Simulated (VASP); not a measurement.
# Li2Pd (P6/mmm) in VASP: further runs

Runs on Li2Pd. Level: LDA. Tasks: single point, relaxation of cell and atoms.

Everything below comes from runs of VASP 6.6.1. Logs are shortened: lines on timing, memory, paths and dates and some standing lists are left out, and cuts for length are marked.

## Step 1: The cell of the first run

It takes space group P6/mmm (No. 191, hexagonal). Conventional cell: a = 4.134 Å, b = 4.134 Å, c = 2.619 Å, α = 90.00°, β = 90.00°, γ = 120.00°. Within 3.2 Å of Li (site symmetry -6m2) lie 5 Li at 2.39 to 2.62 Å and 6 Pd at 2.72 Å. Within 3.5 Å of Pd (site symmetry 6/mmm) lie 2 Pd at 2.62 Å and 12 Li at 2.72 Å.

## Step 2: Single point, LDA

INCAR reads:

```
SYSTEM = Li2Pd
  PREC = Accurate
  ENCUT = 520
  EDIFF = 1E-6
  ISMEAR = -1
  SIGMA = 0.05
  LREAL = .False.
  LASPH = .True.
  NELM = 80
  ALGO = Normal
  ISIF = 2
  LWAVE = .False.
  LCHARG = .False.
  NBANDS = 15
```

KPOINTS reads:

```
Automatic mesh
0
Gamma
  11 11 14
  0 0 0
```

POSCAR reads:

```
Li2Pd
1.0
    4.1342238690      0.0000000000      0.0000000000
   -2.0671119345      3.5803428954      0.0000000000
    0.0000000000      0.0000000000      2.6190384196
Li Pd
2 1
Direct
    0.3333333333      0.6666666667      0.5000000000
    0.6666666667      0.3333333333      0.5000000000
    0.0000000000      0.0000000000      0.0000000000
```

Potentials or basis: VASP PAW LDA potentials, release 64 (Li_sv, Pd).

Launch:

```
cat potpaw_LDA.64/Li_sv/POTCAR potpaw_LDA.64/Pd/POTCAR > POTCAR
mpirun -np 1 vasp_std > vasp.out
```

OUTCAR:

```text
SYSTEM = Li2Pd
   PREC = Accurate
   ENCUT = 520
   EDIFF = 1E-6
   ISMEAR = -1
   LREAL = .False.
   LASPH = .True.
   NELM = 80
   ISIF = 2

 ion  position               nearest neighbor table
   1  0.333  0.667  0.500-   2 2.39   2 2.39   2 2.39   3 2.72   3 2.72   3 2.72   3 2.72   3 2.72
                             3 2.72
   2  0.667  0.333  0.500-   1 2.39   1 2.39   1 2.39   3 2.72   3 2.72   3 2.72   3 2.72   3 2.72
                             3 2.72
   3  0.000  0.000  0.000-   1 2.72   2 2.72   1 2.72   2 2.72   1 2.72   1 2.72   2 2.72   2 2.72
                             2 2.72   2 2.72   1 2.72   1 2.72

  LATTYP: Found a hexagonal cell.
 ALAT       =     4.1342238690
 C/A-ratio  =     0.6335018380

  Lattice vectors:

 A1 = (   4.1342238690,   0.0000000000,   0.0000000000)
 A2 = (  -2.0671119345,   3.5803428954,   0.0000000000)
 A3 = (   0.0000000000,   0.0000000000,   2.6190384196)

Analysis of symmetry for initial positions (statically):
=====================================================================
 Subroutine PRICEL returns:
 Original cell was already a primitive cell.

 Routine SETGRP: Setting up the symmetry group for a
 hexagonal supercell.

 Subroutine GETGRP returns: Found 24 space group operations
 (whereof 24 operations were pure point group operations)
 out of a pool of 24 trial point group operations.

The static configuration has the point symmetry D_6h.

Analysis of symmetry for dynamics (positions and initial velocities):
=====================================================================
 Subroutine PRICEL returns:
 Original cell was already a primitive cell.

 Routine SETGRP: Setting up the symmetry group for a
 hexagonal supercell.

 Subroutine GETGRP returns: Found 24 space group operations
 (whereof 24 operations were pure point group operations)
 out of a pool of 24 trial point group operations.

The dynamic configuration has the point symmetry D_6h.

 Subroutine INISYM returns: Found 24 space group operations
 (whereof 24 operations are pure point group operations),
 and found     1 'primitive' translations

----------------------------------------------------------------------------------------

                                     Primitive cell

  volume of cell :      38.7668

  direct lattice vectors                    reciprocal lattice vectors
     4.134223869  0.000000000  0.000000000     0.241883370  0.139651429  0.000000000
    -2.067111935  3.580342895  0.000000000     0.000000000  0.279302857  0.000000000
[... 101 lines left out ...]
   EFERMI =   0.00;   METHOD = LEGACY
   ISMEAR =    -1;   SIGMA  =   0.05  broadening in eV -4-tet -1-fermi 0-gaus
   EFERMI_NEDOS =   21; number of points for ismear=-14 and -15
   IALGO  =     38    algorithm
   IMIX   =      4    mixing-type and parameters
     AMIX     =   0.40;   BMIX     =  1.00
     AMIX_MAG =   1.60;   BMIX_MAG =  1.00
  volume/ion in A,a.u.               =      12.92        87.20
  Fermi-wavevector in a.u.,A,eV,Ry     =   1.218881  2.303351 20.213782  1.485671
  Thomas-Fermi vector in A             =   2.354152
   LORBIT       =      0    0 simple, 1 ext, 2 COOP (PROOUT), +10 PAW based schemes
   GGA     = CA    functional components
   LHFCALC =     F    Hartree Fock is set to
   AEXX    =    0.0000 exact exchange contribution
   IVDW    =     0    specifies the selected vdW correction
   LEPSILON=     F    determine dielectric tensor
   LRPA    =     F    only Hartree local field effects (RPA)
 non-spin polarized calculation
  energy-cutoff  :      520.00
  volume of cell :       38.77
 maximum number of plane-waves:      1078
 NGX is ok and might be reduce to    32
   NGX = 15   NGY = 15   NGZ =  9

 number of electron      16.0000001 magnetization

 Free energy of the ion-electron system (eV)
  ---------------------------------------------------
  ext. energy  EPLUGINS =         0.00000000
  ---------------------------------------------------
  free energy    TOTEN  =       -11.70417893 eV

  energy without entropy =      -11.69843102  energy(sigma->0) =      -11.70130498

 E-fermi :   5.1947     XC(G=0): -10.4748

 val. band max:        5.1933514300   @ k =   0.2727   0.0909   0.0000
 cond. band min:       5.1965508524   @ k =   0.0909   0.0000   0.4286
 fundamental gap:      0.0031994224
 Fermi energy:         5.1947214261

 k-point     1 :       0.0000    0.0000    0.0000
  band No.  band energies     occupation
      1     -39.7026      2.00000
      2     -39.5702      2.00000
      3      -0.3393      2.00000
      4       0.9925      2.00000
      5       1.8541      2.00000
      6       1.8541      2.00000
      7       4.0253      2.00000
      8       4.0253      2.00000
      9       9.2592      0.00000
     10       9.2592      0.00000
     11      10.8282      0.00000
     12      10.8282      0.00000
     13      14.6226      0.00000
     14      16.1039      0.00000
[... 401 lines left out ...]
      2     -39.5843      2.00000
      3       0.1288      2.00000
      4       1.2638      2.00000
      5       1.9143      2.00000
      6       2.2379      2.00000
      7       3.7670      2.00000
      8       3.8002      2.00000
      9       6.5796      0.00000
     10       7.3512      0.00000
     11      12.5454      0.00000
     12      13.5217      0.00000
     13      15.7558      0.00000
     14      16.9298      0.00000
     15      18.6052      0.00000

 [... further k-points ...]

------------------------ aborting loop because EDIFF is reached ----------------------------------------

  FORCE on cell =-STRESS in cart. coord.  units (eV):
  Direction    XX          YY          ZZ          XY          YZ          ZX
  --------------------------------------------------------------------------------------
  -------------------------------------------------------------------------------------
  Total       -0.0000402     -0.0000402      0.0087868      0.0000000     -0.0000000      0.0000000
  in kB       -0.0016620     -0.0016620      0.3631471      0.0000000     -0.0000000      0.0000000
  external PRESSURE =       0.1199410 kB  Pullay stress =       0.0000000 kB

 VOLUME and BASIS-vectors are now :
 -----------------------------------------------------------------------------
  energy-cutoff  :      520.00
  volume of cell :       38.77
      direct lattice vectors                 reciprocal lattice vectors
     4.134223869  0.000000000  0.000000000     0.241883370  0.139651429  0.000000000
    -2.067111935  3.580342895  0.000000000     0.000000000  0.279302857  0.000000000
     0.000000000  0.000000000  2.619038420     0.000000000  0.000000000  0.381819523

 POSITION                                       TOTAL-FORCE (eV/Angst)
 -----------------------------------------------------------------------------------
     -0.00000      2.38690      1.30952         0.000000     -0.000000      0.000000
      2.06711      1.19345      1.30952        -0.000000      0.000000      0.000000
      0.00000      0.00000      0.00000        -0.000000      0.000000      0.000000
 -----------------------------------------------------------------------------------
    total drift:                                0.000000     -0.000000     -0.000000

  FREE ENERGIE OF THE ION-ELECTRON SYSTEM (eV)
  ---------------------------------------------------
  free  energy   TOTEN  =       -11.7041789328 eV

  energy  without entropy=      -11.6984310250  energy(sigma->0) =      -11.70130498
```

stdout:

```text
POSCAR found type information on POSCAR LiPd
 POSCAR found :  2 types and       3 ions
 scaLAPACK will be used
 LDA part: xc-table for (Slater(with rela. corr.)+CA(PZ))
 , standard interpolation
 POSCAR, INCAR and KPOINTS ok, starting setup
 FFT: planning ... GRIDC
 FFT: planning ... GRID_SOFT
 FFT: planning ... GRID
 WAVECAR not read
 entering main loop
```

It took 66 s on 1 thread of Intel Xeon 8259CL, shared host; peak memory 0.19 GiB.

What came out:

```yaml
Free_energy: -11.7042 eV
Band_gap_on_the_k_mesh: zero (bands 8 and 9 overlap by 2.56 eV)
```

Caveat: the cutoff is under 1.25 times the usual one of these potentials, so pressure, stress and relaxed cells hold a basis-set (Pulay) error.

## Step 3: Relaxation of cell and atoms, LDA

This run uses another cell than the first one, of 13.68 Å³/atom.

INCAR reads:

```
PREC = Accurate
ENCUT = 600
EDIFF = 1E-6
ISMEAR = -1
SIGMA = 0.05
LREAL = F
LASPH = T
NELM = 60
ALGO = Normal
ISIF = 3
LWAVE = F
LCHARG = F
IBRION = 2
NSW = 80
EDIFFG = -0.01
```

KPOINTS reads:

```
regular mesh
0
Gamma
  11 11 14
```

POSCAR reads:

```
Li2Pd
1.0
    4.2051160000      0.0000000000      0.0000000000
   -2.1025580000      3.6417373000      0.0000000000
    0.0000000000      0.0000000000      2.6798623000
Li Pd
2 1
Direct
    0.3333333300      0.6666666700      0.5000000000
    0.6666666700      0.3333333300      0.5000000000
    0.0000000000      0.0000000000      0.0000000000
```

Potentials or basis: VASP PAW LDA potentials, release 64 (Li_sv, Pd).

Launch:

```
cat potpaw_LDA.64/Li_sv/POTCAR potpaw_LDA.64/Pd/POTCAR > POTCAR
mpirun -np 1 vasp_std > vasp.out
```

Wall time 7.2 min (1 thread of Intel Xeon 8259CL, shared host); peak memory 0.23 GiB.

It converged, with:

```yaml
Free_energy: -11.7070 eV
Relaxed_volume: 12.92 Å³/atom
Relaxed_cell: a = 4.135 Å, b = 4.135 Å, c = 2.618 Å, α = 90.00°, β = 90.00°, γ = 120.00°
Space_group_after_relaxing_to_0.1_Å: P6/mmm (No. 191)
Energy_gained_by_relaxing: 9.1 meV/atom
Ionic_steps: 6
Pressure_after_relaxing: 0.0 GPa
Band_gap_on_the_k_mesh: zero (bands 8 and 9 overlap by 2.56 eV)
```

Stress tensor (GPa, compression positive):
```
-0.06  0.00  0.00
 0.00 -0.06  0.00
 0.00  0.00  0.06
```

The path:
```
step  energy change (eV)  largest force (eV/Å)  pressure (GPa)  volume (Å³)
   1              0.0000                0.0000           -3.45        41.04
   2             -0.0257                0.0000           -0.95        39.31
   3             -0.0271                0.0000           -0.03        38.80
   4             -0.0271                0.0000           -0.11        38.84
   5             -0.0273                0.0000           -0.04        38.79
   6             -0.0274                0.0000           -0.02        38.75
```

Final structure:
```cif
data_structure
_symmetry_space_group_name_H-M 'P 1'
_symmetry_Int_Tables_number 1
_cell_length_a 4.1346
_cell_length_b 4.1346
_cell_length_c 2.6175
_cell_angle_alpha 90.000
_cell_angle_beta 90.000
_cell_angle_gamma 120.000
_cell_volume 38.75
loop_
_atom_site_label
_atom_site_type_symbol
_atom_site_fract_x
_atom_site_fract_y
_atom_site_fract_z
_atom_site_occupancy
Li1 Li 0.33333 0.66667 0.50000 1
Li2 Li 0.66667 0.33333 0.50000 1
Pd1 Pd 0.00000 0.00000 0.00000 1
```

Levels at points of the mesh, in eV from the Fermi level:
```tsv
k point	band 4	band 5	band 6	band 7	band 8	band 9	band 10	band 11	band 12
(0.00, 0.00, 0.00)	-4.21	-3.34	-3.34	-1.17	-1.17	4.06	4.06	5.63	5.63
(0.00, 0.00, 0.50)	-3.67	-3.52	-2.35	-2.35	0.83	1.95	6.62	6.62	7.34
```

Caveat: the cutoff is under 1.25 times the usual one of these potentials, so pressure, stress and relaxed cells hold a basis-set (Pulay) error.
